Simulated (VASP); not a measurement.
# YB6 (Pm-3m) in VASP: further runs

Runs on YB6. Level: r2SCAN. Tasks: single point.

Program: VASP 6.6.1. These are calculated values, not measurements. Logs are shortened: lines on timing, memory, paths and dates and some standing lists are left out, and cuts for length are marked.

### Step 1. The cell of the first run

It takes space group Pm-3m (No. 221, cubic). Conventional cell: a = 4.089 Å, b = 4.089 Å, c = 4.089 Å, α = 90.00°, β = 90.00°, γ = 90.00°. Y (site symmetry m-3m) has 24 B at 3.00 Å within 4.0 Å. B (site symmetry 4mm) has 5 B at 1.63 to 1.74 Å within 2.2 Å.

### Step 2. Single point, r2SCAN

Contents of POSCAR:

```
YB6
1.0
    4.0891463935      0.0000000000      0.0000000000
    0.0000000000      4.0891463935      0.0000000000
    0.0000000000      0.0000000000      4.0891463935
Y B
1 6
Direct
    0.0000000000      0.0000000000      0.0000000000
    0.1989446304      0.5000000000      0.5000000000
    0.5000000000      0.1989446304      0.5000000000
    0.8010553696      0.5000000000      0.5000000000
    0.5000000000      0.8010553696      0.5000000000
    0.5000000000      0.5000000000      0.1989446304
    0.5000000000      0.5000000000      0.8010553696
```

Contents of INCAR.step1:

```
PREC     = Accurate       # precision mode
ENCUT    = 520            # plane-wave cutoff, eV
ISMEAR   = 0              # smearing method
SIGMA    = 0.1            # smearing width, eV
LREAL    = F              # projectors in reciprocal space
LASPH    = T              # aspherical terms in the spheres
NELM     = 80             # most SCF steps
NBANDS   = 24             # bands
GGA      = PE             # functional
ALGO     = Normal         # electronic algorithm
EDIFF    = 1E-4           # SCF threshold, eV
LWAVE    = T              # write WAVECAR
LCHARG   = F              # write CHGCAR
```

Contents of INCAR.step2:

```
PREC     = Accurate       # precision mode
ENCUT    = 520            # plane-wave cutoff, eV
EDIFF    = 1E-7           # SCF threshold, eV
ISMEAR   = 0              # smearing method
SIGMA    = 0.1            # smearing width, eV
LREAL    = F              # projectors in reciprocal space
LASPH    = T              # aspherical terms in the spheres
NELM     = 80             # most SCF steps
ALGO     = Normal         # electronic algorithm
ISIF     = 2              # what is computed and relaxed
LWAVE    = F              # write WAVECAR
LCHARG   = F              # write CHGCAR
METAGGA  = R2SCAN         # meta-GGA
LMIXTAU  = T            
NBANDS   = 24             # bands
ISTART   = 1
```

Contents of KPOINTS:

```
Automatic mesh
0
Gamma
  10 10 10
```

Potentials or basis: VASP PAW PBE potentials, release 64 (Y_sv, B).

Launch:

```bash
$ cat potpaw_PBE.64/Y_sv/POTCAR potpaw_PBE.64/B/POTCAR > POTCAR
$ cp INCAR.step1 INCAR
$ mpirun -np 1 vasp_std > vasp.out
$ cp INCAR.step2 INCAR
$ mpirun -np 1 vasp_std > vasp.out
```

OUTCAR:

```text
PREC = Accurate
   ENCUT = 520
   EDIFF = 1E-7
   ISMEAR = 0
   LREAL = F
   LASPH = T
   NELM = 80
   ISIF = 2
   METAGGA = R2SCAN
   ISTART = 1

 ion  position               nearest neighbor table
   1  0.000  0.000  0.000-   2 3.00   3 3.00   4 3.00   5 3.00   6 3.00   7 3.00   2 3.00   3 3.00
                             4 3.00   5 3.00   2 3.00   4 3.00   6 3.00   7 3.00   2 3.00   4 3.00
   2  0.199  0.500  0.500-   4 1.63   3 1.74   5 1.74   6 1.74   7 1.74   1 3.00   1 3.00   1 3.00
                             1 3.00
   3  0.500  0.199  0.500-   5 1.63   4 1.74   2 1.74   6 1.74   7 1.74   1 3.00   1 3.00   1 3.00
                             1 3.00
   4  0.801  0.500  0.500-   2 1.63   3 1.74   5 1.74   6 1.74   7 1.74   1 3.00   1 3.00   1 3.00
                             1 3.00
   5  0.500  0.801  0.500-   3 1.63   2 1.74   4 1.74   6 1.74   7 1.74   1 3.00   1 3.00   1 3.00
                             1 3.00
   6  0.500  0.500  0.199-   7 1.63   3 1.74   4 1.74   5 1.74   2 1.74   1 3.00   1 3.00   1 3.00
                             1 3.00
   7  0.500  0.500  0.801-   6 1.63   3 1.74   4 1.74   5 1.74   2 1.74   1 3.00   1 3.00   1 3.00
                             1 3.00

  LATTYP: Found a simple cubic cell.
 ALAT       =     4.0891463935

  Lattice vectors:

 A1 = (   4.0891463935,   0.0000000000,   0.0000000000)
 A2 = (   0.0000000000,   4.0891463935,   0.0000000000)
 A3 = (   0.0000000000,   0.0000000000,   4.0891463935)

Analysis of symmetry for initial positions (statically):
=====================================================================
 Subroutine PRICEL returns:
 Original cell was already a primitive cell.

 Routine SETGRP: Setting up the symmetry group for a
 simple cubic supercell.

 Subroutine GETGRP returns: Found 48 space group operations
 (whereof 48 operations were pure point group operations)
 out of a pool of 48 trial point group operations.

The static configuration has the point symmetry O_h .

Analysis of symmetry for dynamics (positions and initial velocities):
=====================================================================
 Subroutine PRICEL returns:
 Original cell was already a primitive cell.

 Routine SETGRP: Setting up the symmetry group for a
 simple cubic supercell.

 Subroutine GETGRP returns: Found 48 space group operations
 (whereof 48 operations were pure point group operations)
 out of a pool of 48 trial point group operations.

The dynamic configuration has the point symmetry O_h .

 Subroutine INISYM returns: Found 48 space group operations
 (whereof 48 operations are pure point group operations),
[... 106 lines left out ...]
   EDIFF  = 0.1E-06   stopping-criterion for ELM
   LREAL  =      F    real-space projection
   EDIFFG = 0.1E-05   stopping-criterion for IOM
   NSW    =      0    number of steps for IOM
   IBRION =     -1    ionic relax: 0-MD 1-quasi-New 2-CG
   NFREE  =      0    steps in history (QN), initial steepest desc. (CG)
   ISIF   =      2    stress and relaxation
   ISYM   =      2    0-nonsym 1-usesym 2-fastsym
   POTIM  = 0.5000    time-step for ionic-motion
   TEBEG  =    0.0;   TEEND  =   0.0 temperature during run
   PSTRESS=    0.0 pullay stress
   NELECT =      29.0000    total number of electrons
   NUPDOWN=      -1.0000    fix difference up-down
   EMIN   =  10.00;   EMAX   =-10.00  energy-range for DOS
   EFERMI =   0.00;   METHOD = LEGACY
   ISMEAR =     0;   SIGMA  =   0.10  broadening in eV -4-tet -1-fermi 0-gaus
   EFERMI_NEDOS =   21; number of points for ismear=-14 and -15
   IALGO  =     38    algorithm
   IMIX   =      4    mixing-type and parameters
     AMIX     =   0.40;   BMIX     =  1.00
     AMIX_MAG =   1.60;   BMIX_MAG =  1.00
  volume/ion in A,a.u.               =       9.77        65.92
  Fermi-wavevector in a.u.,A,eV,Ry     =   1.230009  2.324379 20.584544  1.512921
  Thomas-Fermi vector in A             =   2.364874
   LORBIT       =      0    0 simple, 1 ext, 2 COOP (PROOUT), +10 PAW based schemes
   METAGGA = R2SCAN    functional components
   LHFCALC =     F    Hartree Fock is set to
   AEXX    =    0.0000 exact exchange contribution
   IVDW    =     0    specifies the selected vdW correction
   LEPSILON=     F    determine dielectric tensor
   LRPA    =     F    only Hartree local field effects (RPA)
 non-spin polarized calculation
 Gauss-broadening in eV      SIGMA  =   0.10
  energy-cutoff  :      520.00
  volume of cell :       68.38
 maximum number of plane-waves:      1863
   NGX = 15   NGY = 15   NGZ = 15

 number of electron      28.9999997 magnetization

 Free energy of the ion-electron system (eV)
  ---------------------------------------------------
  ext. energy  EPLUGINS =         0.00000000
  ---------------------------------------------------
  free energy    TOTEN  =       -67.60636629 eV

  energy without entropy =      -67.60128924  energy(sigma->0) =      -67.60382777

 E-fermi :   6.7789     XC(G=0): -11.8557

 val. band max:        6.7547015863   @ k =   0.2000   0.2000   0.0000
 cond. band min:       6.7943236862   @ k =   0.4000   0.3000   0.1000
 fundamental gap:      0.0396220998
 Fermi energy:         6.7788836982

 k-point     1 :       0.0000    0.0000    0.0000
  band No.  band energies     occupation
      1     -39.1824      2.00000
      2     -18.4466      2.00000
      3     -18.4466      2.00000
      4     -18.4466      2.00000
      5     -10.4386      2.00000
      6      -2.3754      2.00000
[... 637 lines left out ...]
     23      11.9216      0.00000
     24      13.7670      0.00000

 [... further k-points ...]
[... 5 lines left out ...]
  --------------------------------------------------------------------------------------
  -------------------------------------------------------------------------------------
  Total        0.0570478      0.0570478      0.0570478      0.0000000      0.0000000     -0.0000000
  in kB        1.3367536      1.3367536      1.3367536      0.0000000      0.0000000     -0.0000000
  external PRESSURE =       1.3367536 kB  Pullay stress =       0.0000000 kB

 VOLUME and BASIS-vectors are now :
 -----------------------------------------------------------------------------
  energy-cutoff  :      520.00
  volume of cell :       68.38
      direct lattice vectors                 reciprocal lattice vectors
     4.089146394  0.000000000  0.000000000     0.244549816  0.000000000  0.000000000
     0.000000000  4.089146394  0.000000000     0.000000000  0.244549816  0.000000000
     0.000000000  0.000000000  4.089146394     0.000000000  0.000000000  0.244549816

 POSITION                                       TOTAL-FORCE (eV/Angst)
 -----------------------------------------------------------------------------------
      0.00000      0.00000      0.00000        -0.000000      0.000000     -0.000000
      0.81351      2.04457      2.04457        -0.030720      0.000000     -0.000000
      2.04457      0.81351      2.04457        -0.000000     -0.030720     -0.000000
      3.27563      2.04457      2.04457         0.030720      0.000000     -0.000000
      2.04457      3.27563      2.04457        -0.000000      0.030720     -0.000000
      2.04457      2.04457      0.81351        -0.000000      0.000000     -0.030720
      2.04457      2.04457      3.27563        -0.000000      0.000000      0.030720
 -----------------------------------------------------------------------------------
    total drift:                               -0.000000     -0.000000     -0.000000

  FREE ENERGIE OF THE ION-ELECTRON SYSTEM (eV)
  ---------------------------------------------------
  free  energy   TOTEN  =       -67.6063662913 eV

  energy  without entropy=      -67.6012892450  energy(sigma->0) =      -67.60382777
```

Wall time 2.3 min (1 thread of Intel Xeon 6975P-C (Granite Rapids), shared host); peak memory 0.23 GiB.

Results:

```yaml
Free_energy: -67.6064 eV
Pressure: 0.1 GPa
Largest_force: 0.031 eV/Å
```

Forces in eV/Å, atoms in the order of the input:
```
Y    0.000  0.000  0.000
B   -0.031  0.000  0.000
B    0.000 -0.031  0.000
B    0.031  0.000  0.000
B    0.000  0.031  0.000
B    0.000  0.000 -0.031
B    0.000  0.000  0.031
```

Levels at points of the mesh, in eV from the Fermi level:
| k point | band 11 | band 12 | band 13 | band 14 | band 15 | band 16 | band 17 | band 18 |
| --- | --- | --- | --- | --- | --- | --- | --- | --- |
| (0.00, 0.00, 0.00) | -7.73 | -2.16 | -2.16 | -2.16 | 1.04 | 1.04 | 1.04 | 1.08 |
| (0.50, 0.00, 0.00) | -4.26 | -4.26 | -3.67 | -2.70 | -1.51 | 1.23 | 1.23 | 1.64 |
| (0.50, 0.50, 0.00) | -4.95 | -4.95 | -3.29 | -3.29 | 1.57 | 1.57 | 1.96 | 2.35 |
| (0.50, 0.50, 0.50) | -6.37 | -2.78 | -2.78 | -2.78 | 2.87 | 2.87 | 3.02 | 3.27 |

Caveat: the PAW data sets were made with another functional, which shifts forces and pressure a little.

### Step 3. Single point, r2SCAN

POSCAR is that of step 2.

Contents of INCAR.step1:

```
SYSTEM = YB6
PREC = Accurate
ENCUT = 520
ISMEAR = 0
SIGMA = 0.1
LREAL = .FALSE.
LASPH = .TRUE.
NELM = 100
NBANDS = 24
GGA = PE
ALGO = Normal
EDIFF = 1E-4
LWAVE = .TRUE.
LCHARG = .FALSE.
```

Contents of INCAR.step2:

```
SYSTEM = YB6
PREC = Accurate
ENCUT = 520
EDIFF = 1E-6
ISMEAR = 0
SIGMA = 0.1
LREAL = .FALSE.
LASPH = .TRUE.
NELM = 100
ALGO = Normal
ISIF = 2
LWAVE = .FALSE.
LCHARG = .FALSE.
METAGGA = R2SCAN
LMIXTAU = .TRUE.
NBANDS = 24
ISTART = 1
```

Contents of KPOINTS:

```
regular mesh
0
G
  10 10 10
  0 0 0
```

Potentials or basis: VASP PAW PBE potentials, release 64 (Y_sv, B).

Launch:

```bash
$ cat potpaw_PBE.64/Y_sv/POTCAR potpaw_PBE.64/B/POTCAR > POTCAR
$ cp INCAR.step1 INCAR
$ mpirun -np 1 vasp_std > vasp.out
$ cp INCAR.step2 INCAR
$ mpirun -np 1 vasp_std > vasp.out
```

Wall time 2 min (1 thread of Intel Xeon 6975P-C (Granite Rapids), shared host); peak memory 0.23 GiB.

Results (log left out):

| Quantity | Value |
| --- | --- |
| Free energy | -67.6064 eV |
| Pressure | 0.1 GPa |
| Largest force | 0.031 eV/Å |

Forces in eV/Å, atoms in the order of the input:
```
Y    0.000  0.000  0.000
B   -0.031  0.000  0.000
B    0.000 -0.031  0.000
B    0.031  0.000  0.000
B    0.000  0.031  0.000
B    0.000  0.000 -0.031
B    0.000  0.000  0.031
```

Levels at points of the mesh, in eV from the Fermi level:
```
           k point  band 12  band 13  band 14  band 15  band 16  band 17
(0.00, 0.00, 0.00)    -2.16    -2.16    -2.16     1.04     1.04     1.04
(0.50, 0.00, 0.00)    -4.26    -3.67    -2.70    -1.51     1.23     1.23
(0.50, 0.50, 0.00)    -4.95    -3.29    -3.29     1.57     1.57     1.96
(0.50, 0.50, 0.50)    -2.78    -2.78    -2.78     2.87     2.87     3.02
```

Caveat: the PAW data sets were made with another functional, which shifts forces and pressure a little.
